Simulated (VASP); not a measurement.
# PdAu3 (Pm-3m) in VASP: single point with PBEsol

Aim: the single point of PdAu3 with PBEsol.

Program: VASP 6.6.1. These are calculated values, not measurements. Logs are shortened: lines on timing, memory, paths and dates and some standing lists are left out, and cuts for length are marked.

**1. The cell of the first run**

It takes space group Pm-3m (No. 221, cubic). The conventional cell has a = 4.071 Å, b = 4.071 Å, c = 4.071 Å, α = 90.00°, β = 90.00°, γ = 90.00°. Within 3.8 Å of Pd (site symmetry m-3m) lie 12 Au at 2.88 Å. Au (site symmetry 4/mmm) has 4 Pd at 2.88 Å and 8 Au at 2.88 Å within 3.8 Å.

**2. Single point, PBEsol**

Input file INCAR:

```
SYSTEM = PdAu3
PREC = Accurate
ENCUT = 500
EDIFF = 1E-6
ISMEAR = -1
SIGMA = 0.1
LREAL = .False.
LASPH = .True.
NELM = 120
ALGO = Normal
ISIF = 2
LWAVE = .False.
LCHARG = .True.
GGA = PS
LELF = .True.
LVHAR = .True.
NBANDS = 30
GGA_COMPAT = .False.
```

Input file KPOINTS:

```
regular mesh
0
Gamma
  5 5 5
  0 0 0
```

Input file POSCAR:

```
PdAu3
1.0
    4.0710800000      0.0000000000      0.0000000000
    0.0000000000      4.0710800000      0.0000000000
    0.0000000000      0.0000000000      4.0710800000
Pd Au
1 3
Direct
    0.0000000000      0.0000000000      0.0000000000
    0.0000000000      0.5000000000      0.5000000000
    0.5000000000      0.0000000000      0.5000000000
    0.5000000000      0.5000000000      0.0000000000
```

Potentials or basis: VASP PAW PBE potentials, release 64 (Pd, Au).

Launch:

```sh
$ cat potpaw_PBE.64/Pd/POTCAR potpaw_PBE.64/Au/POTCAR > POTCAR
$ mpirun -np 1 vasp_std > vasp.out
```

OUTCAR:

```text
SYSTEM = PdAu3
   PREC = Accurate
   ENCUT = 500
   EDIFF = 1E-6
   ISMEAR = -1
   LREAL = .False.
   LASPH = .True.
   NELM = 120
   ISIF = 2
   GGA = PS

 ion  position               nearest neighbor table
   1  0.000  0.000  0.000-   2 2.88   3 2.88   4 2.88   2 2.88   3 2.88   2 2.88   4 2.88   2 2.88
                             3 2.88   4 2.88   3 2.88   4 2.88
   2  0.000  0.500  0.500-   1 2.88   3 2.88   4 2.88   1 2.88   4 2.88   1 2.88   3 2.88   1 2.88
                             3 2.88   4 2.88   4 2.88   3 2.88
   3  0.500  0.000  0.500-   1 2.88   2 2.88   4 2.88   1 2.88   4 2.88   2 2.88   4 2.88   4 2.88
                             1 2.88   2 2.88   1 2.88   2 2.88
   4  0.500  0.500  0.000-   1 2.88   2 2.88   3 2.88   2 2.88   3 2.88   1 2.88   3 2.88   3 2.88
                             1 2.88   2 2.88   2 2.88   1 2.88

  LATTYP: Found a simple cubic cell.
 ALAT       =     4.0710800000

  Lattice vectors:

 A1 = (   4.0710800000,   0.0000000000,   0.0000000000)
 A2 = (   0.0000000000,   4.0710800000,   0.0000000000)
 A3 = (   0.0000000000,   0.0000000000,   4.0710800000)

Analysis of symmetry for initial positions (statically):
=====================================================================
 Subroutine PRICEL returns:
 Original cell was already a primitive cell.

 Routine SETGRP: Setting up the symmetry group for a
 simple cubic supercell.

 Subroutine GETGRP returns: Found 48 space group operations
 (whereof 48 operations were pure point group operations)
 out of a pool of 48 trial point group operations.

The static configuration has the point symmetry O_h .

Analysis of symmetry for dynamics (positions and initial velocities):
=====================================================================
 Subroutine PRICEL returns:
 Original cell was already a primitive cell.

 Routine SETGRP: Setting up the symmetry group for a
 simple cubic supercell.

 Subroutine GETGRP returns: Found 48 space group operations
 (whereof 48 operations were pure point group operations)
 out of a pool of 48 trial point group operations.

The dynamic configuration has the point symmetry O_h .

 Subroutine INISYM returns: Found 48 space group operations
 (whereof 48 operations are pure point group operations),
 and found     1 'primitive' translations

----------------------------------------------------------------------------------------

                                     Primitive cell

  volume of cell :      67.4728

  direct lattice vectors                    reciprocal lattice vectors
     4.071080000  0.000000000  0.000000000     0.245635065  0.000000000  0.000000000
     0.000000000  4.071080000  0.000000000     0.000000000  0.245635065  0.000000000
     0.000000000  0.000000000  4.071080000     0.000000000  0.000000000  0.245635065

  length of vectors
     4.071080000  4.071080000  4.071080000     0.245635065  0.245635065  0.245635065

  position of ions in fractional coordinates (direct lattice)
     0.000000000  0.000000000  0.000000000
     0.000000000  0.500000000  0.500000000
     0.500000000  0.000000000  0.500000000
     0.500000000  0.500000000  0.000000000

  ion indices of the primitive-cell ions
   primitive index   ion index
                 1           1
                 2           2
                 3           3
                 4           4

----------------------------------------------------------------------------------------

 KPOINTS: regular mesh

Automatic generation of k-mesh.
 Grid dimensions read from file:
 generate k-points for:    5    5    5

 Generating k-lattice:

  Cartesian coordinates                     Fractional coordinates (reciprocal lattice)
     0.049127013  0.000000000  0.000000000     0.200000000  0.000000000  0.000000000
     0.000000000  0.049127013  0.000000000     0.000000000  0.200000000  0.000000000
     0.000000000  0.000000000  0.049127013     0.000000000  0.000000000  0.200000000

  Length of vectors
     0.049127013  0.049127013  0.049127013

  Shift w.r.t. Gamma in fractional coordinates (k-lattice)
     0.000000000  0.000000000  0.000000000

 Subroutine IBZKPT returns following result:
 ===========================================

 Found     10 irreducible k-points:

 Following reciprocal coordinates:
            Coordinates               Weight
  0.000000  0.000000  0.000000      1.000000
  0.200000  0.000000  0.000000      6.000000
  0.400000  0.000000  0.000000      6.000000
  0.200000  0.200000  0.000000     12.000000
  0.400000  0.200000  0.000000     24.000000
  0.400000  0.400000  0.000000     12.000000
  0.200000  0.200000  0.200000      8.000000
  0.400000  0.200000  0.200000     24.000000
  0.400000  0.400000  0.200000     24.000000
  0.400000  0.400000  0.400000      8.000000
   k-points           NKPTS =     10   k-points in BZ     NKDIM =     10   number of bands    NBANDS=     30
   number of dos      NEDOS =    301   number of ions     NIONS =      4
   total plane-waves  NPLWV =  27000
   dimension x,y,z NGX =    30 NGY =   30 NGZ =   30
   dimension x,y,z NGXF=    60 NGYF=   60 NGZF=   60
   ions per type =               1   3
   NGX,Y,Z   is equivalent  to a cutoff of  12.25, 12.25, 12.25 a.u.
   NGXF,Y,Z  is equivalent  to a cutoff of  24.50, 24.50, 24.50 a.u.
 SYSTEM =  PdAu3
   PREC   = accura    normal or accurate (medium, high low for compatibility)
   ISTART =      0    job   : 0-new  1-cont  2-samecut
   ICHARG =      2    charge: 1-file 2-atom 10-const
   ISPIN  =      1    spin polarized calculation?
   LNONCOLLINEAR =      F non collinear calculations
   LSORBIT =      F    spin-orbit coupling
   LASPH  =      T    aspherical Exc in radial PAW
   ENCUT  =  500.0 eV  36.75 Ry    6.06 a.u.   7.42  7.42  7.42*2*pi/ulx,y,z
   NELM   =    120;   NELMIN=  2; NELMDL= -5     # of ELM steps
   EDIFF  = 0.1E-05   stopping-criterion for ELM
   LREAL  =      F    real-space projection
[... 7 lines left out ...]
   TEBEG  =    0.0;   TEEND  =   0.0 temperature during run
   PSTRESS=    0.0 pullay stress
   NELECT =      43.0000    total number of electrons
   NUPDOWN=      -1.0000    fix difference up-down
   EMIN   =  10.00;   EMAX   =-10.00  energy-range for DOS
   EFERMI =   0.00;   METHOD = LEGACY
   ISMEAR =    -1;   SIGMA  =   0.10  broadening in eV -4-tet -1-fermi 0-gaus
   EFERMI_NEDOS =   21; number of points for ismear=-14 and -15
   IALGO  =     38    algorithm
   IMIX   =      4    mixing-type and parameters
     AMIX     =   0.40;   BMIX     =  1.00
     AMIX_MAG =   1.60;   BMIX_MAG =  1.00
  volume/ion in A,a.u.               =      16.87       113.83
  Fermi-wavevector in a.u.,A,eV,Ry     =   1.408817  2.662279 27.004384  1.984766
  Thomas-Fermi vector in A             =   2.530936
   LORBIT       =      0    0 simple, 1 ext, 2 COOP (PROOUT), +10 PAW based schemes
   GGA     = PS    functional components
   LHFCALC =     F    Hartree Fock is set to
   AEXX    =    0.0000 exact exchange contribution
   IVDW    =     0    specifies the selected vdW correction
   LEPSILON=     F    determine dielectric tensor
   LRPA    =     F    only Hartree local field effects (RPA)
 non-spin polarized calculation
  energy-cutoff  :      500.00
  volume of cell :       67.47
 maximum number of plane-waves:      1743
 NGX is ok and might be reduce to    30
   NGX = 15   NGY = 15   NGZ = 15

 number of electron      42.9999990 magnetization

 Free energy of the ion-electron system (eV)
  ---------------------------------------------------
  ext. energy  EPLUGINS =         0.00000000
  ---------------------------------------------------
  free energy    TOTEN  =       -18.07258580 eV

  energy without entropy =      -18.05165226  energy(sigma->0) =      -18.06211903

 E-fermi :   8.8464     XC(G=0): -12.8457

 val. band max:        8.4628077741   @ k =   0.2000   0.0000   0.0000
 cond. band min:       9.0169225161   @ k =   0.4000   0.4000   0.0000
 fundamental gap:      0.5541147420
 Fermi energy:         8.8464145382

 k-point     1 :       0.0000    0.0000    0.0000
  band No.  band energies     occupation
      1      -0.2778      2.00000
      2       2.1687      2.00000
      3       2.5644      2.00000
      4       2.5644      2.00000
      5       2.6570      2.00000
      6       2.6570      2.00000
[... 22 lines left out ...]
     29      19.4332      0.00000
     30      19.4332      0.00000

 k-point     2 :       0.2000    0.0000    0.0000
  band No.  band energies     occupation
      1       0.1705      2.00000
      2       2.4173      2.00000
      3       2.7129      2.00000
      4       2.8031      2.00000
      5       2.8893      2.00000
      6       2.9067      2.00000
[... 22 lines left out ...]
     29      18.8739      0.00000
     30      19.0128      0.00000

 k-point     3 :       0.4000    0.0000    0.0000
  band No.  band energies     occupation
      1       1.3118      2.00000
      2       2.7378      2.00000
      3       3.0389      2.00000
      4       3.1425      2.00000
      5       3.6293      2.00000
      6       3.6293      2.00000
[... 22 lines left out ...]
     29      18.6082      0.00000
     30      18.9226      0.00000

 k-point     4 :       0.2000    0.2000    0.0000
  band No.  band energies     occupation
      1       0.5894      2.00000
      2       2.6596      2.00000
      3       2.9375      2.00000
      4       2.9567      2.00000
      5       2.9781      2.00000
      6       3.0963      2.00000
[... 22 lines left out ...]
     29      19.5120      0.00000
     30      19.8460      0.00000

 k-point     5 :       0.4000    0.2000    0.0000
  band No.  band energies     occupation
      1       1.6637      2.00000
      2       3.0085      2.00000
      3       3.2356      2.00000
      4       3.3059      2.00000
      5       3.5482      2.00000
      6       3.7384      2.00000
[... 22 lines left out ...]
     29      20.4390      0.00000
     30      20.7640      0.00000

 k-point     6 :       0.4000    0.4000    0.0000
  band No.  band energies     occupation
      1       2.5056      2.00000
      2       3.2818      2.00000
      3       3.5592      2.00000
      4       3.6538      2.00000
      5       3.7416      2.00000
      6       4.0532      2.00000
[... 22 lines left out ...]
     29      19.4059      0.00000
     30      19.8938      0.00000

 k-point     7 :       0.2000    0.2000    0.2000
  band No.  band energies     occupation
      1       0.9447      2.00000
      2       2.8186      2.00000
      3       2.9824      2.00000
      4       2.9824      2.00000
      5       3.2095      2.00000
      6       3.5459      2.00000
[... 22 lines left out ...]
     29      19.5182      0.00000
     30      20.3667      0.00000

 k-point     8 :       0.4000    0.2000    0.2000
  band No.  band energies     occupation
      1       1.8258      2.00000
      2       2.9098      2.00000
      3       3.2379      2.00000
      4       3.3737      2.00000
      5       3.6190      2.00000
      6       3.8375      2.00000
[... 22 lines left out ...]
     29      20.3567      0.00000
     30      20.4824      0.00000

 k-point     9 :       0.4000    0.4000    0.2000
  band No.  band energies     occupation
      1       2.2332      2.00000
      2       2.7688      2.00000
      3       2.9673      2.00000
      4       3.0862      2.00000
      5       4.0901      2.00000
      6       4.1531      2.00000
[... 22 lines left out ...]
     29      21.1535      0.00000
     30      22.6445      0.00000

 k-point    10 :       0.4000    0.4000    0.4000
  band No.  band energies     occupation
      1       2.0770      2.00000
      2       2.3526      2.00000
      3       2.3526      2.00000
      4       2.6476      2.00000
      5       4.3076      2.00000
      6       4.3076      2.00000
[... 22 lines left out ...]
     29      23.5343      0.00000
     30      23.7252      0.00000

------------------------ aborting loop because EDIFF is reached ----------------------------------------

  FORCE on cell =-STRESS in cart. coord.  units (eV):
  Direction    XX          YY          ZZ          XY          YZ          ZX
  --------------------------------------------------------------------------------------
  -------------------------------------------------------------------------------------
  Total       -2.4676127     -2.4676127     -2.4676127      0.0000000      0.0000000      0.0000000
  in kB      -58.5947450    -58.5947450    -58.5947450      0.0000000      0.0000000      0.0000000
  external PRESSURE =     -58.5947450 kB  Pullay stress =       0.0000000 kB

 VOLUME and BASIS-vectors are now :
 -----------------------------------------------------------------------------
  energy-cutoff  :      500.00
  volume of cell :       67.47
      direct lattice vectors                 reciprocal lattice vectors
     4.071080000  0.000000000  0.000000000     0.245635065  0.000000000  0.000000000
     0.000000000  4.071080000  0.000000000     0.000000000  0.245635065  0.000000000
     0.000000000  0.000000000  4.071080000     0.000000000  0.000000000  0.245635065

 POSITION                                       TOTAL-FORCE (eV/Angst)
 -----------------------------------------------------------------------------------
      0.00000      0.00000      0.00000         0.000000      0.000000      0.000000
      0.00000      2.03554      2.03554         0.000000      0.000000      0.000000
      2.03554      0.00000      2.03554         0.000000      0.000000      0.000000
      2.03554      2.03554      0.00000         0.000000      0.000000      0.000000
 -----------------------------------------------------------------------------------
    total drift:                                0.000000      0.000000     -0.000000

  FREE ENERGIE OF THE ION-ELECTRON SYSTEM (eV)
  ---------------------------------------------------
  free  energy   TOTEN  =       -18.0725857969 eV

  energy  without entropy=      -18.0516522558  energy(sigma->0) =      -18.06211903
```

Wall time 9.3 s (1 thread of Intel Xeon 6975P-C (Granite Rapids), shared host); peak memory 0.17 GiB.

Results:

```yaml
Free_energy: -18.0726 eV
Pressure: -5.9 GPa
```

Levels at points of the mesh, in eV from the Fermi level:
```tsv
k point	band 17	band 18	band 19	band 20	band 21	band 22	band 23	band 24	band 25	band 26
(0.00, 0.00, 0.00)	-0.86	-0.86	-0.41	-0.41	-0.41	1.61	1.61	1.61	6.14	6.14
```

Caveat: the PAW data sets were made with another functional, which shifts forces and pressure a little; spin-orbit coupling is left out, which moves the levels of the heavy elements.
